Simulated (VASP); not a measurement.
# Lattice of AgI across functionals and dispersion corrections, part 2 of 2

How close do the usual functionals, with and without dispersion, come to the cell of AgI? The start is a cell from a database of measured crystal structures.

VASP 6.6.1, plane waves and PAW; the level of theory is named at each step.

So far. Step 2 (Relaxation with PBE): It ends with a largest force of 0.002 eV/Å and a pressure of 0.02 GPa. The volume lies +5.7 % from that of the database's start. The conventional cell has a = 4.676 and c = 7.679 Å.

## (3) Relaxation with LDA

This step: LDA; plane waves and PAW (Ag, I) (VASP 6.6.1).

LDA, the lowest rung, knows the local density alone.

Contents of INCAR:

```
SYSTEM = AgI
PREC = Accurate
ENCUT = 520
EDIFF = 1E-06
NELM = 100
ISMEAR = -1
SIGMA = 0.05
LREAL = .FALSE.
ALGO = Normal
GGA = CA
NBANDS = 24
LASPH = .TRUE.
LORBIT = 11
LWAVE = .FALSE.
LCHARG = .FALSE.
KPAR = 2
IBRION = 2
NSW = 60
ISIF = 3
EDIFFG = -0.01
```

Contents of POSCAR:

```
AgI
1.0
    4.5980000000      0.0000000000      0.0000000000
   -2.2990000000      3.9819848066      0.0000000000
    0.0000000000      0.0000000000      7.5140000000
Ag I
2 2
Direct
    0.3333333333      0.6666666667      0.6300000000
    0.6666666667      0.3333333333      0.1300000000
    0.3333333333      0.6666666667      0.0000000000
    0.6666666667      0.3333333333      0.5000000000
```

Contents of KPOINTS:

```
Automatic mesh
0
Gamma
6 6 3
0 0 0
```

Potentials, in the order of the species: Ag and I (PBE family, release 64).

Command:

```
$ mpirun -np 2 vasp_std
```

The log of the run:

```text
[banner, memory and clock lines left out]
running    2 mpi-ranks, on    1 nodes
 distrk:  each k-point on    1 cores,    2 groups
 distr:  one band on    1 cores,    1 groups

 POSCAR found type information on POSCAR AgI
 POSCAR found :  2 types and       4 ions
|                                                                             |
|               ----> ADVICE to this user running VASP <----                  |
|                                                                             |
|     You enforced a specific xc type in the INCAR file but a different       |
|     [... a line on the potential file left out ...]
|     I HOPE YOU KNOW WHAT YOU ARE DOING!                                     |
|                                                                             |

 LDA part: xc-table for (Slater(with rela. corr.)+CA(PZ))
 , standard interpolation
 POSCAR, INCAR and KPOINTS ok, starting setup
 FFT: planning ... GRIDC
 FFT: planning ... GRID_SOFT
 FFT: planning ... GRID
 WAVECAR not read
 entering main loop
       N       E                     dE             d eps       ncg     rms          rms(c)
DAV:   1     0.204951254373E+03    0.20495E+03   -0.15711E+04   672   0.129E+03
DAV:   2    -0.239584604147E+01   -0.20735E+03   -0.19995E+03   800   0.250E+02
DAV:   3    -0.124198894678E+02   -0.10024E+02   -0.99838E+01   800   0.565E+01
DAV:   4    -0.126036868762E+02   -0.18380E+00   -0.18375E+00   904   0.750E+00
DAV:   5    -0.126050288896E+02   -0.13420E-02   -0.13419E-02   840   0.713E-01    0.727E+00
DAV:   6    -0.122539790706E+02    0.35105E+00   -0.15834E+00   688   0.133E+01    0.526E+00
DAV:   7    -0.122562025223E+02   -0.22235E-02   -0.19006E-01   704   0.214E+00    0.257E+00
DAV:   8    -0.122509936996E+02    0.52088E-02   -0.11498E-02   832   0.103E+00    0.416E-01
DAV:   9    -0.122506634812E+02    0.33022E-03   -0.30517E-03   760   0.590E-01    0.578E-02
DAV:  10    -0.122506810147E+02   -0.17533E-04   -0.13141E-04   832   0.712E-02    0.360E-02
DAV:  11    -0.122506911756E+02   -0.10161E-04   -0.19792E-05   752   0.367E-02    0.165E-02
DAV:  12    -0.122506905436E+02    0.63198E-06   -0.78583E-06   848   0.328E-02
   1 F= -.12250691E+02 E0= -.12250690E+02  d E =-.122507E+02
 curvature:   0.00 expect dE= 0.000E+00 dE for cont linesearch  0.000E+00
 trial: gam= 0.00000 g(F)=  0.148E-02 g(S)=  0.152E+00 ort = 0.000E+00 (trialstep = 0.100E+01)
 search vector abs. value=  0.153E+00
 bond charge predicted
       N       E                     dE             d eps       ncg     rms          rms(c)
DAV:   1    -0.145901743270E+02   -0.23395E+01   -0.38154E+01   672   0.536E+01    0.988E+00
DAV:   2    -0.124521853760E+02    0.21380E+01   -0.93961E+00   672   0.290E+01    0.256E+00
DAV:   3    -0.123557905071E+02    0.96395E-01   -0.28354E-01   768   0.345E+00    0.163E+00
DAV:   4    -0.123291207631E+02    0.26670E-01   -0.11114E-01   672   0.161E+00    0.777E-01
DAV:   5    -0.123282105246E+02    0.91024E-03   -0.73039E-03   816   0.825E-01    0.754E-01
DAV:   6    -0.123283915807E+02   -0.18106E-03   -0.31128E-03   720   0.406E-01    0.246E-01
DAV:   7    -0.123279045136E+02    0.48707E-03   -0.12687E-03   696   0.384E-01    0.803E-02
DAV:   8    -0.123279247111E+02   -0.20197E-04   -0.32226E-04   768   0.104E-01    0.426E-02
DAV:   9    -0.123279232162E+02    0.14948E-05   -0.21757E-05   760   0.433E-02    0.250E-02
DAV:  10    -0.123279232127E+02    0.34975E-08   -0.30873E-06   752   0.835E-03
   2 F= -.12327923E+02 E0= -.12327923E+02  d E =-.772327E-01
[...]
3 F= -.12328123E+02 E0= -.12328123E+02  d E =-.774329E-01
[...]
4 F= -.12328836E+02 E0= -.12328835E+02  d E =-.712263E-03
[...]
5 F= -.12328847E+02 E0= -.12328847E+02  d E =-.723755E-03
[...]
6 F= -.12328905E+02 E0= -.12328905E+02  d E =-.576998E-04
[...]
7 F= -.12329044E+02 E0= -.12329044E+02  d E =-.197082E-03
[...]
8 F= -.12329172E+02 E0= -.12329172E+02  d E =-.324553E-03
 curvature:  -5.78 expect dE=-0.562E-03 dE for cont linesearch -0.262E-05
 trial: gam= 1.58352 g(F)=  0.500E-05 g(S)=  0.923E-04 ort = 0.528E-05 (trialstep = 0.655E+00)
 search vector abs. value=  0.268E-03
 bond charge predicted
       N       E                     dE             d eps       ncg     rms          rms(c)
DAV:   1    -0.123296575625E+02   -0.48559E-03   -0.20716E-02   672   0.973E-01    0.144E-01
DAV:   2    -0.123292625968E+02    0.39497E-03   -0.17433E-03   744   0.423E-01    0.500E-02
DAV:   3    -0.123292339703E+02    0.28627E-04   -0.86405E-05   768   0.547E-02    0.334E-02
DAV:   4    -0.123292228389E+02    0.11131E-04   -0.24904E-05   744   0.369E-02    0.831E-03
DAV:   5    -0.123292222951E+02    0.54384E-06   -0.46671E-06   736   0.195E-02
   9 F= -.12329222E+02 E0= -.12329222E+02  d E =-.504974E-04
 trial-energy change:   -0.000050  1 .order   -0.000050   -0.000069   -0.000031
 step:   1.1916(harm=  1.1916)  dis= 0.00163  next Energy=   -12.329235 (dE=-0.629E-04)
 reached required accuracy - stopping structural energy minimisation
```

Wall time 55 s (2 MPI ranks of Intel Xeon 6975P-C (Granite Rapids), shared host); peak memory 0.45 GiB; 1.8 min of CPU time.

OUTCAR, selected parts (step 3):

```text
 Found     14 irreducible k-points:

   NELECT =      36.0000    total number of electrons

 E-fermi :   4.1841

 k-point     1 :       0.0000    0.0000    0.0000
  band No.  band energies     occupation
    ...
     14       2.7753      2.00000
     15       2.7753      2.00000
     16       3.5192      2.00000
     17       3.6050      1.99998
     18       3.6050      1.99998
     19       4.7204      0.00004
     20       6.0050      0.00000
     21       9.1072      0.00000
     22       9.1072      0.00000
     23       9.2390      0.00000
    ...

 k-point     2 :       0.1667    0.0000    0.0000
  band No.  band energies     occupation
    ...
     14       2.0024      2.00000
     15       2.4549      2.00000
     16       2.6694      2.00000
     17       3.3151      2.00000
     18       3.4044      2.00000
     19       5.6960      0.00000
     20       6.7746      0.00000
     21       8.4727      0.00000
     22       9.3889      0.00000
     23       9.4254      0.00000
    ...

  Total       -0.0164740     -0.0164740     -0.0196241      0.0000000      0.0000000      0.0000000
  in kB       -0.2057143     -0.2057143     -0.2450500      0.0000000      0.0000000      0.0000000
  external PRESSURE =      -0.2188262 kB  Pullay stress =       0.0000000 kB

  energy-cutoff  :      520.00
  volume of cell :      128.31
      direct lattice vectors                 reciprocal lattice vectors
     4.488682465  0.000000000  0.000000000     0.222782522  0.128623549  0.000000000
    -2.244341233  3.887313044  0.000000000     0.000000000  0.257247098 -0.000000000
    -0.000000000  0.000000000  7.353201174    -0.000000000 -0.000000000  0.135995191

 POSITION                                       TOTAL-FORCE (eV/Angst)
 -----------------------------------------------------------------------------------
     -0.00000      2.59154      4.61729         0.000000     -0.000000     -0.003464
      2.24434      1.29577      0.94069         0.000000     -0.000000     -0.003464
     -0.00000      2.59154      0.01522        -0.000000      0.000000      0.003464
      2.24434      1.29577      3.69183        -0.000000      0.000000      0.003464
 -----------------------------------------------------------------------------------
    total drift:                                0.000000     -0.000000      0.000498

  FREE ENERGIE OF THE ION-ELECTRON SYSTEM (eV)
  ---------------------------------------------------
  free  energy   TOTEN  =       -12.3292222951 eV

  energy  without entropy=      -12.3292217911  energy(sigma->0) =      -12.32922204

 total charge
# of ion       s       p       d       tot
------------------------------------------
    1        0.330   0.268   9.280   9.878
    2        0.330   0.268   9.280   9.878
    3        1.500   2.739   0.044   4.283
    4        1.500   2.739   0.044   4.283
--------------------------------------------------
tot          3.659   6.015  18.649  28.323

[... 9 parts as in an earlier step ...]

[... 5 further parts left out ...]
```

The PAW data sets were made with PBE, though LDA sets exist; this is a small mismatch.

Relaxation path:

| step | energy less that of the first step (eV) | largest force (eV/Å) | pressure (GPa) | volume (Å³) |
| --- | --- | --- | --- | --- |
| 1 | 0.0000 | 0.0877 | -2.37 | 137.58 |
| 2 | -0.0772 | 0.0551 | 0.19 | 127.68 |
| 3 | -0.0774 | 0.0576 | 0.03 | 128.13 |
| 4 | -0.0781 | 0.0182 | 0.01 | 128.18 |
| 5 | -0.0782 | 0.0122 | 0.01 | 128.18 |
| 6 | -0.0782 | 0.0116 | 0.00 | 128.21 |
| 7 | -0.0784 | 0.0092 | -0.02 | 128.28 |
| 8 | -0.0785 | 0.0051 | -0.06 | 128.43 |
| 9 | -0.0785 | 0.0035 | -0.02 | 128.31 |

| conventional cell, symmetrised | before | after | change |
| --- | --- | --- | --- |
| a (Å) | 4.598 | 4.489 | -2.4 % |
| b (Å) | 4.598 | 4.489 | -2.4 % |
| c (Å) | 7.514 | 7.353 | -2.1 % |
| volume (Å³/atom) | 34.39 | 32.08 | -6.7 % |

The atoms that moved most (Å, as changes of fractional coordinates times the final cell):

```csv
atom,dx,dy,dz,length
Ag2,0.000,0.000,-0.015,0.015
I3,0.000,0.000,0.015,0.015
I4,0.000,0.000,0.015,0.015
Ag1,0.000,0.000,-0.015,0.015
```

The relaxed structure:

```
Ag I
1.0
     4.48868    0.00000    0.00000
    -2.24434    3.88731    0.00000
     0.00000    0.00000    7.35320
Ag I
2 2
Direct
  0.33333 0.66667 0.62793
  0.66667 0.33333 0.12793
  0.33333 0.66667 0.00207
  0.66667 0.33333 0.50207
```

Numbers from this step:

```
free energy (TOTEN)             : -12.33 eV
Fermi energy                    : 4.184 eV
pressure                        : -0.02188 GPa
SCF cycles over all ionic steps : 62
gap on the k-mesh               : 1.115 eV
least direct gap on the k-mesh  : 1.115 eV
```

It ends at 32.08 Å³/atom, -6.7 % from the start, with -0.02 GPa left. The conventional cell has a = 4.489 and c = 7.353 Å.

## (4) Relaxation with PBE + D3(BJ)

This step: PBE with D3(BJ); plane waves and PAW (Ag, I) (VASP 6.6.1).

A dispersion term adds the long-range attraction that semilocal functionals lack. D3 with Becke-Johnson damping keeps a finite attraction at short range.

Changes to INCAR since step 3:

```diff
@@ -9,3 +9,4 @@
 ALGO = Normal
-GGA = CA
+GGA = PE
+IVDW = 12
 NBANDS = 24
```

POSCAR is that of step 3.

KPOINTS is that of step 3.

Command:

```
$ mpirun -np 2 vasp_std
```

The log of the run:

```text
[... set-up lines as in an earlier step ...]
 entering main loop
       N       E                     dE             d eps       ncg     rms          rms(c)
[... 14 cycles as in an earlier step ...]
   1 F= -.10822640E+02 E0= -.10822640E+02  d E =-.108226E+02
[...]
N       E                     dE             d eps       ncg     rms          rms(c)
DAV:   1    -0.954773668019E+01   -0.10617E-01   -0.87644E-01   672   0.567E+00    0.768E-01
DAV:   2    -0.953888400752E+01    0.88527E-02   -0.30708E-02   800   0.150E+00    0.291E-01
DAV:   3    -0.953651253156E+01    0.23715E-02   -0.33022E-03   776   0.366E-01    0.158E-01
DAV:   4    -0.953589406238E+01    0.61847E-03   -0.11756E-03   816   0.238E-01    0.476E-02
DAV:   5    -0.953589244011E+01    0.16223E-05   -0.11748E-04   744   0.839E-02    0.373E-02
DAV:   6    -0.953589485791E+01   -0.24178E-05   -0.95086E-06   784   0.227E-02    0.211E-02
DAV:   7    -0.953589762040E+01   -0.27625E-05   -0.45745E-06   704   0.164E-02    0.216E-03
DAV:   8    -0.953589775006E+01   -0.12967E-06   -0.47430E-07   480   0.670E-03
   2 F= -.10825824E+02 E0= -.10825824E+02  d E =-.318453E-02
 trial-energy change:   -0.003185  1 .order   -0.003196   -0.005244   -0.001147
 step:   1.2860(harm=  1.2799)  dis= 0.00579  next Energy=   -10.825988 (dE=-0.335E-02)
[...]
N       E                     dE             d eps       ncg     rms          rms(c)
DAV:   1    -0.953578320508E+01    0.11442E-03   -0.71634E-02   672   0.162E+00    0.219E-01
DAV:   2    -0.953505120017E+01    0.73200E-03   -0.25016E-03   800   0.432E-01    0.835E-02
DAV:   3    -0.953485784788E+01    0.19335E-03   -0.27422E-04   768   0.106E-01    0.456E-02
DAV:   4    -0.953480914777E+01    0.48700E-04   -0.95986E-05   808   0.681E-02    0.136E-02
DAV:   5    -0.953480933947E+01   -0.19170E-06   -0.98436E-06   752   0.245E-02
   3 F= -.10826006E+02 E0= -.10826006E+02  d E =-.336635E-02
[...]
reached required accuracy - stopping structural energy minimisation
```

Wall time 31 s (2 MPI ranks); peak memory 0.56 GiB.

Parts of OUTCAR (step 4):

```text
 Edisp (eV)   -1.28993

 Edisp (eV)   -1.29120

  Total       0.02130     0.02130     0.00616     0.00000     0.00000     0.00000
  in kB       0.24902     0.24902     0.07204     0.00000     0.00000     0.00000
  external pressure =        0.19 kB  Pullay stress =        0.00 kB

 POSITION                                       TOTAL-FORCE (eV/Angst)
 -----------------------------------------------------------------------------------
     -0.00000      2.64253      4.75366        -0.000000     -0.000000     -0.007317
      2.28850      1.32127      0.97630         0.000000      0.000000     -0.007317
     -0.00000      2.64253      0.00581        -0.000000      0.000000      0.007317
      2.28850      1.32127      3.78317         0.000000     -0.000000      0.007317
 -----------------------------------------------------------------------------------
    total drift:                                0.000000     -0.000000      0.000732

  FREE ENERGIE OF THE ION-ELECTRON SYSTEM (eV)
  ---------------------------------------------------
  free  energy   TOTEN  =       -10.8260061630 eV

  energy  without entropy=      -10.8260061103  energy(sigma->0) =      -10.82600614

[... 2 parts as in an earlier step ...]

[... 2 further parts left out ...]
[key lines of the parts left out:]
E-fermi :   3.8346
```

Relaxation path:

| step | energy less that of the first step (eV) | largest force (eV/Å) | pressure (GPa) | volume (Å³) |
| --- | --- | --- | --- | --- |
| 1 | 0.0000 | 0.0933 | -0.09 | 137.58 |
| 2 | -0.0032 | 0.0259 | -0.02 | 137.18 |
| 3 | -0.0034 | 0.0073 | 0.02 | 137.06 |

```csv
"conventional cell, symmetrised",before,after,change
a (Å),4.598,4.577,-0.5 %
b (Å),4.598,4.577,-0.5 %
c (Å),7.514,7.555,+0.5 %
volume (Å³/atom),34.39,34.26,-0.4 %
```

The relaxed structure:

```xyz
4
Lattice="4.5770 0.0000 0.0000 -2.2885 3.9638 0.0000 0.0000 0.0000 7.5547" Properties=species:S:1:pos:R:3 pbc="T T T"
Ag    0.0000    2.6425    4.7537
Ag    2.2885    1.3213    0.9763
I     0.0000    2.6425    0.0058
I     2.2885    1.3213    3.7832
```

It ends at 34.26 Å³/atom, -0.4 % from the start, with 0.02 GPa left. The conventional cell has a = 4.577 and c = 7.555 Å. Against plain PBE, the dispersion term moves a by -2.1 % and c by -1.6 %.

## (5) The cells as a table

This step: relaxed cells at several levels; plane waves and PAW (VASP 6.6.1).

No new run; the numbers come from the runs before.

Lengths are those of the conventional cell; cost is the wall time of each run, as given at its step, times its ranks, without the set-up around it. Results by level, by row:

| level | volume (Å³/atom) | change from the start (%) | a (Å) | c (Å) | cost (core minutes) |
| --- | --- | --- | --- | --- | --- |
| PBE | 36.35 | 5.7 | 4.676 | 7.679 | 1.77 |
| LDA | 32.08 | -6.7 | 4.489 | 7.353 | 1.83 |
| PBE + D3(BJ) | 34.26 | -0.4 | 4.577 | 7.555 | 1.03 |

## (6) What came out

| Quantity | Value |
| --- | --- |
| volume, PBE | 36.35 Å³/atom |
| volume, LDA | 32.08 Å³/atom |
| volume, PBE + D3(BJ) | 34.26 Å³/atom |

**Reading.** For AgI the levels give volumes between 32.08 Å³/atom (LDA) and 36.35 Å³/atom (PBE), a spread of 13.3 %, while the cost of the finished runs spans a factor of 1.8. Against the volume of the start, a cell from experiment, PBE + D3(BJ) comes nearest (-0.4 %) and LDA lies farthest (-6.7 %); thermal expansion is in that cell alone. Within 2 % of it: PBE + D3(BJ). The costs hold the number of ionic steps as well as the price of the functional. Against the listed lengths the levels give a from -2.4 % to +1.7 % and c from -2.1 % to +2.2 %. Adding D3(BJ) to PBE changes the volume by -5.7 % (a by -2.1 % and c by -1.6 %). Within 0.02 Å all end in space group P6_3mc; the runs can't lower the symmetry of the start. Each is a single relaxation on the plane waves of the start cell, so larger changes of volume carry a basis-set error that was not tested here. Zero-point and thermal expansion are not included.

[Lines on the potential files, build, host, timing and source positions are cut from VASP's logs without a mark.]

[Logs are printed without paths, hosts, clocks, repeated set-up lines and the standing remarks that a program may print on its own settings, such as how far it seeks lower states.]

[Hosts, paths, dates, database ids (printed as entryN), source tags and the programs' standing remarks are cut or masked in the printed files.]

[A measured line is paired with the nearest computed mode of its activity, which favours agreement.]

[In band tables of VASP the shares of atoms and orbitals are scaled to a sum of 1 inside the atoms' spheres.]
